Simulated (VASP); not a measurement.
# Lu7Zn8 (a cell with a defect) in VASP: further runs

The runs below take Lu7Zn8 (a cell with a defect) through single point, with PBE.

All numbers are computed with VASP 6.6.1; they aren't measurements. Logs are shortened: lines on timing, memory, paths and dates and some standing lists are left out, and cuts for length are marked.

## 1. The structure

The cell holds a defect, 15 atoms: a = 7.081 Å, b = 7.081 Å, c = 7.081 Å, α = 90.00°, β = 90.00°, γ = 90.00°.

## 2. Single point, PBE

INCAR

```
SYSTEM = Lu7Zn8
PREC     = Accurate       ! precision mode
ENCUT    = 520            ! plane-wave cutoff, eV
EDIFF    = 1E-7           ! SCF threshold, eV
ISMEAR   = 0              ! smearing method
SIGMA    = 0.1            ! smearing width, eV
LREAL    = Auto         
LASPH    = .True.         ! aspherical terms in the spheres
NELM     = 60             ! most SCF steps
ALGO     = Normal         ! electronic algorithm
ISIF     = 2              ! what is computed and relaxed
LWAVE    = .False.        ! write WAVECAR
LCHARG   = .False.        ! write CHGCAR
GGA      = PE             ! functional
NBANDS   = 148            ! bands
```

KPOINTS

```
Automatic mesh
0
Gamma
  2 2 2
  0 0 0
```

POSCAR

```
Lu7Zn8
1.0
    7.0809820000      0.0000000000      0.0000000000
    0.0000000000      7.0809820000      0.0000000000
    0.0000000000      0.0000000000      7.0809820000
Lu Zn
7 8
Direct
    0.0003185999     -0.0570570579      0.0001225819
    0.0012087307      0.0142874251      0.4993861021
    0.0002825879      0.5052345847      0.5006482152
    0.5000052253      0.0143043719      0.0023136621
    0.5013741032     -0.0056658808      0.5029808013
    0.5006620551      0.5052504017      0.0001405172
    0.5001883919      0.4676335853      0.4998873038
    0.2015128693      0.2709691961      0.2013586534
    0.2031965340      0.2685332345      0.7972689381
    0.2744365118      0.7460612102      0.2744913064
    0.2737472006      0.7451123305      0.7273059019
    0.7982442266      0.2696385897      0.2022164440
    0.7967589806      0.2674030240      0.7966145091
    0.7267802686      0.7458746541      0.2742917578
    0.7274676027      0.7448370862      0.7275005077
```

Potentials or basis: VASP PAW PBE potentials, release 64 (Lu, Zn).

Run with:

```sh
cat potpaw_PBE.64/Lu/POTCAR potpaw_PBE.64/Zn/POTCAR > POTCAR
mpirun -np 1 vasp_std > vasp.out
```

OUTCAR:

```text
SYSTEM = Lu7Zn8
   PREC = Accurate
   ENCUT = 520
   EDIFF = 1E-7
   ISMEAR = 0
   LREAL = Auto
   LASPH = .True.
   NELM = 60
   ISIF = 2
   GGA = PE

 ion  position               nearest neighbor table
   1  0.000  0.943  0.000-  15 3.07  13 3.07   9 3.07  11 3.07  12 3.07   8 3.07  14 3.08  10 3.08
                             2 3.57   4 3.57   4 3.58   2 3.58
   2  0.001  0.014  0.499-   9 3.12  13 3.12  12 3.12   8 3.13  10 3.14  14 3.15  11 3.16  15 3.16
                             3 3.48   5 3.54   5 3.54   1 3.57   1 3.58   3 3.60
   3  0.000  0.505  0.501-  15 3.03  11 3.03  14 3.04  10 3.04   8 3.05   9 3.05  12 3.05  13 3.05
                             2 3.48   7 3.55   7 3.55   2 3.60
   4  0.500  0.014  0.002-  12 3.12  13 3.12   8 3.12   9 3.13  10 3.14  14 3.15  11 3.16  15 3.17
                             6 3.48   5 3.54   5 3.55   1 3.57   1 3.58   6 3.60
   5  0.501  0.994  0.503-  15 2.87  11 2.87  14 2.87  10 2.88   7 3.35   4 3.54   2 3.54   2 3.54
                             4 3.55   7 3.73
   6  0.501  0.505  0.000-  15 3.03  11 3.03  14 3.04  10 3.04   8 3.04  12 3.04  13 3.05   9 3.05
                             4 3.48   7 3.55   7 3.55   4 3.60
   7  0.500  0.468  0.500-  10 3.00  14 3.00  11 3.00  15 3.01  13 3.29   9 3.29  12 3.30   8 3.30
                             5 3.35   6 3.55   3 3.55   3 3.55   6 3.55   5 3.73
   8  0.202  0.271  0.201-  12 2.86   9 2.86   6 3.04   3 3.05   1 3.07   4 3.12   2 3.13   7 3.30
[... 9 lines left out ...]
  14  0.727  0.746  0.274-   5 2.87   7 3.00   3 3.04   6 3.04   1 3.08   4 3.15   2 3.15
  15  0.727  0.745  0.728-   5 2.87   7 3.01   6 3.03   3 3.03   1 3.07   2 3.16   4 3.17

  LATTYP: Found a simple cubic cell.
 ALAT       =     7.0809820000

  Lattice vectors:

 A1 = (   7.0809820000,   0.0000000000,   0.0000000000)
 A2 = (   0.0000000000,   7.0809820000,   0.0000000000)
 A3 = (   0.0000000000,   0.0000000000,   7.0809820000)

Analysis of symmetry for initial positions (statically):
=====================================================================
 Subroutine PRICEL returns:
 Original cell was already a primitive cell.

 Routine SETGRP: Setting up the symmetry group for a
 simple cubic supercell.

 Subroutine GETGRP returns: Found  1 space group operations
 (whereof  1 operations were pure point group operations)
 out of a pool of 48 trial point group operations.

The static configuration has the point symmetry C_1 .

Analysis of symmetry for dynamics (positions and initial velocities):
=====================================================================
 Subroutine PRICEL returns:
 Original cell was already a primitive cell.

[... 137 lines left out ...]
  volume/ion in A,a.u.               =      23.67       159.73
  Fermi-wavevector in a.u.,A,eV,Ry     =   1.496136  2.827287 30.455597  2.238423
  Thomas-Fermi vector in A             =   2.608191
   LORBIT       =      0    0 simple, 1 ext, 2 COOP (PROOUT), +10 PAW based schemes
   GGA     = PE    functional components
   LHFCALC =     F    Hartree Fock is set to
   AEXX    =    0.0000 exact exchange contribution
   IVDW    =     0    specifies the selected vdW correction
   LEPSILON=     F    determine dielectric tensor
   LRPA    =     F    only Hartree local field effects (RPA)
 non-spin polarized calculation
 Gauss-broadening in eV      SIGMA  =   0.10
  energy-cutoff  :      520.00
  volume of cell :      355.04
 maximum number of plane-waves:      9627
 NGX is ok and might be reduce to    54
   NGX = 27   NGY = 27   NGZ = 27

 number of electron     270.9999961 magnetization

 Free energy of the ion-electron system (eV)
  ---------------------------------------------------
  ext. energy  EPLUGINS =         0.00000000
  ---------------------------------------------------
  free energy    TOTEN  =       -42.68476630 eV

  energy without entropy =      -42.65750639  energy(sigma->0) =      -42.67113634

 E-fermi :   1.9513     XC(G=0): -10.5207

 val. band max:        1.8719495592   @ k =   0.0000   0.5000   0.5000
 cond. band min:       1.9738787756   @ k =   0.0000   0.0000   0.0000
 fundamental gap:      0.1019292163
 Fermi energy:         1.9512587339

 k-point     1 :       0.0000    0.0000    0.0000
  band No.  band energies     occupation
      1     -54.7244      2.00000
      2     -54.6307      2.00000
      3     -54.5672      2.00000
      4     -54.5669      2.00000
      5     -54.5279      2.00000
      6     -54.5264      2.00000
[... 1189 lines left out ...]
    146       3.1242      0.00000
    147       3.2457      0.00000
 [bands above 147 left out]

------------------------ aborting loop because EDIFF is reached ----------------------------------------

  FORCE on cell =-STRESS in cart. coord.  units (eV):
  Direction    XX          YY          ZZ          XY          YZ          ZX
  --------------------------------------------------------------------------------------
  -------------------------------------------------------------------------------------
  Total      -10.1208380     -6.3777101    -10.1223666     -0.0628560     -0.1249120     -0.0017269
  in kB      -45.6716375    -28.7802716    -45.6785356     -0.2836460     -0.5636821     -0.0077930
  external PRESSURE =     -40.0434815 kB  Pullay stress =       0.0000000 kB

 VOLUME and BASIS-vectors are now :
 -----------------------------------------------------------------------------
  energy-cutoff  :      520.00
  volume of cell :      355.04
      direct lattice vectors                 reciprocal lattice vectors
     7.080982000  0.000000000  0.000000000     0.141223350  0.000000000  0.000000000
     0.000000000  7.080982000  0.000000000     0.000000000  0.141223350  0.000000000
     0.000000000  0.000000000  7.080982000     0.000000000  0.000000000  0.141223350

 POSITION                                       TOTAL-FORCE (eV/Angst)
 -----------------------------------------------------------------------------------
      0.00226      6.67696      0.00087         0.000220     -0.011269      0.000285
      0.00856      0.10117      3.53614         0.000102      0.000163     -0.000197
      0.00200      3.57756      3.54508        -0.000778      0.002285      0.000257
      3.54053      0.10129      0.01638        -0.000317     -0.000422     -0.000463
      3.55022      7.04086      3.56160         0.000273      0.016583     -0.000370
      3.54518      3.57767      0.00099        -0.000397      0.002043     -0.000409
      3.54182      3.31131      3.53969         0.000114     -0.009625     -0.000168
      1.42691      1.91873      1.42582         0.001734      0.000421      0.001202
      1.43883      1.90148      5.64545         0.001006      0.000998     -0.001221
      1.94328      5.28285      1.94367        -0.006850     -0.000281     -0.006970
      1.93840      5.27613      5.15004        -0.006758     -0.001009      0.007088
      5.65235      1.90931      1.43189        -0.001159      0.001246      0.001580
      5.64184      1.89348      5.64081        -0.001430      0.001482     -0.001210
      5.14632      5.28152      1.94225         0.006844     -0.000985     -0.006707
      5.15119      5.27418      5.15142         0.007394     -0.001628      0.007303
 -----------------------------------------------------------------------------------
    total drift:                                0.003080     -0.000666      0.001268

  FREE ENERGIE OF THE ION-ELECTRON SYSTEM (eV)
  ---------------------------------------------------
  free  energy   TOTEN  =       -42.6847662955 eV

  energy  without entropy=      -42.6575063856  energy(sigma->0) =      -42.67113634
```

stdout:

```text
POSCAR found type information on POSCAR LuZn
 POSCAR found :  2 types and      15 ions
 scaLAPACK will be used
 LDA part: xc-table for (Slater+PW92), standard interpolation
 POSCAR, INCAR and KPOINTS ok, starting setup
 FFT: planning ... GRIDC
 FFT: planning ... GRID_SOFT
 FFT: planning ... GRID
 WAVECAR not read
 entering main loop
```

It took 13 min on 1 thread of AMD EPYC 9R14 (Zen 4), shared host; peak memory 0.53 GiB.

Results:

```
Free energy            : -42.6848 eV
Pressure               : -4.0 GPa
Largest force          : 0.017 eV/Å
Band gap on the k mesh : none (metal or under the smearing width)
```

Forces in eV/Å, atoms in the order of the input:
```
Lu   0.000 -0.011  0.000
Lu   0.000  0.000  0.000
Lu  -0.001  0.002  0.000
Lu   0.000  0.000  0.000
Lu   0.000  0.017  0.000
Lu   0.000  0.002  0.000
Lu   0.000 -0.010  0.000
Zn   0.002  0.000  0.001
Zn   0.001  0.001 -0.001
Zn  -0.007  0.000 -0.007
Zn  -0.007 -0.001  0.007
Zn  -0.001  0.001  0.002
Zn  -0.001  0.001 -0.001
Zn   0.007 -0.001 -0.007
Zn   0.007 -0.002  0.007
```

Caveat: the k mesh is coarse (spacing up to 0.44 Å⁻¹), so the values aren't converged. Spin-orbit coupling is left out, which matters for the levels of Lu.

## 3. Single point, PBE

INCAR

```
ALGO = Normal ; EDIFF = 1E-7
ENCUT = 520 ; GGA = PE
ISIF = 2 ; ISMEAR = 0
LASPH = True ; LCHARG = False
LREAL = Auto ; LWAVE = False
NBANDS = 148 ; NELM = 100
PREC = Accurate ; SIGMA = 0.1
```

KPOINTS

```
k-points
0
Gamma
  2 2 2
```

POSCAR

```
Lu7Zn8
1.0
    7.0809820000      0.0000000000      0.0000000000
    0.0000000000      7.0809820000      0.0000000000
    0.0000000000      0.0000000000      7.0809820000
Lu Zn
7 8
Direct
   -0.0090779782     -0.0143554948      0.0005194195
    0.0311150346     -0.0155642254      0.5006924181
   -0.0108757514      0.5028818037      0.5007650069
    0.5097038801      0.0149472206      0.0006054245
    0.4697991041      0.0161282715      0.5003582836
    0.7502979107      0.5003185999      0.0005559963
    0.5115126687      0.4977522892      0.5004368038
    0.2281841699      0.2623165826      0.2377715407
    0.2287033070      0.2622239401      0.7633143256
    0.2719080489      0.7382798036      0.2377612314
    0.2723945634      0.7383573352      0.7633319785
    0.7639577392      0.2094016056      0.2900354781
    0.7636690787      0.2093503415      0.7110791978
    0.7371422495      0.7912101740      0.2900856124
    0.7368561310      0.7912347468      0.7110518004
```

Potentials or basis: VASP PAW PBE potentials, release 64 (Lu, Zn).

Run with:

```sh
cat potpaw_PBE.64/Lu/POTCAR potpaw_PBE.64/Zn/POTCAR > POTCAR
mpirun -np 1 vasp_std > vasp.out
```

Wall time 15 min (1 thread of AMD EPYC 9R14 (Zen 4), shared host); peak memory 0.53 GiB.

It converged, with:

```
Free energy            : -42.2818 eV
Pressure               : -2.8 GPa
Largest force          : 0.034 eV/Å
Band gap on the k mesh : none (metal or under the smearing width)
```

Forces in eV/Å, atoms in the order of the input:
```
Lu   0.004  0.001  0.000
Lu   0.031 -0.001  0.001
Lu   0.009  0.003  0.000
Lu  -0.003 -0.001  0.000
Lu  -0.034  0.001  0.000
Lu   0.000  0.000  0.000
Lu  -0.009 -0.004  0.000
Zn   0.007  0.003 -0.003
Zn   0.006  0.003  0.003
Zn  -0.006 -0.003 -0.003
Zn  -0.006 -0.003  0.003
Zn   0.002  0.013 -0.011
Zn   0.003  0.013  0.011
Zn  -0.002 -0.013 -0.012
Zn  -0.002 -0.012  0.011
```

Stress tensor (GPa, compression positive):
```
-1.64 -0.08  0.00
-0.08 -3.20  0.00
 0.00  0.00 -3.47
```

Levels at points of the mesh, in eV from the Fermi level:
| k point | band 132 | band 133 | band 134 | band 135 | band 136 | band 137 | band 138 | band 139 |
| --- | --- | --- | --- | --- | --- | --- | --- | --- |
| (0.00, 0.00, 0.00) | -0.67 | -0.63 | -0.61 | -0.51 | -0.29 | -0.21 | 0.06 | 0.20 |
| (0.50, 0.00, 0.00) | -0.73 | -0.71 | -0.69 | -0.52 | 0.39 | 0.42 | 0.61 | 0.82 |
| (0.00, 0.50, 0.00) | -0.94 | -0.60 | -0.47 | -0.44 | 0.34 | 0.41 | 0.54 | 0.76 |
| (0.00, 0.00, 0.50) | -0.99 | -0.60 | -0.47 | -0.45 | 0.38 | 0.43 | 0.52 | 0.76 |
| (0.50, 0.50, 0.00) | -0.47 | -0.33 | -0.28 | -0.20 | -0.16 | -0.05 | 0.27 | 0.28 |
| (0.00, 0.50, 0.50) | -0.61 | -0.61 | -0.39 | -0.22 | 0.03 | 0.07 | 0.10 | 0.77 |
| (0.50, 0.00, 0.50) | -0.48 | -0.36 | -0.26 | -0.20 | -0.08 | 0.05 | 0.21 | 0.26 |
| (0.50, 0.50, 0.50) | -0.12 | -0.09 | 0.00 | 0.12 | 0.20 | 0.30 | 0.31 | 0.39 |

Caveat: the k mesh is coarse (spacing up to 0.44 Å⁻¹), so the values aren't converged. The run has no spin-orbit coupling, so splittings on Lu are missing.
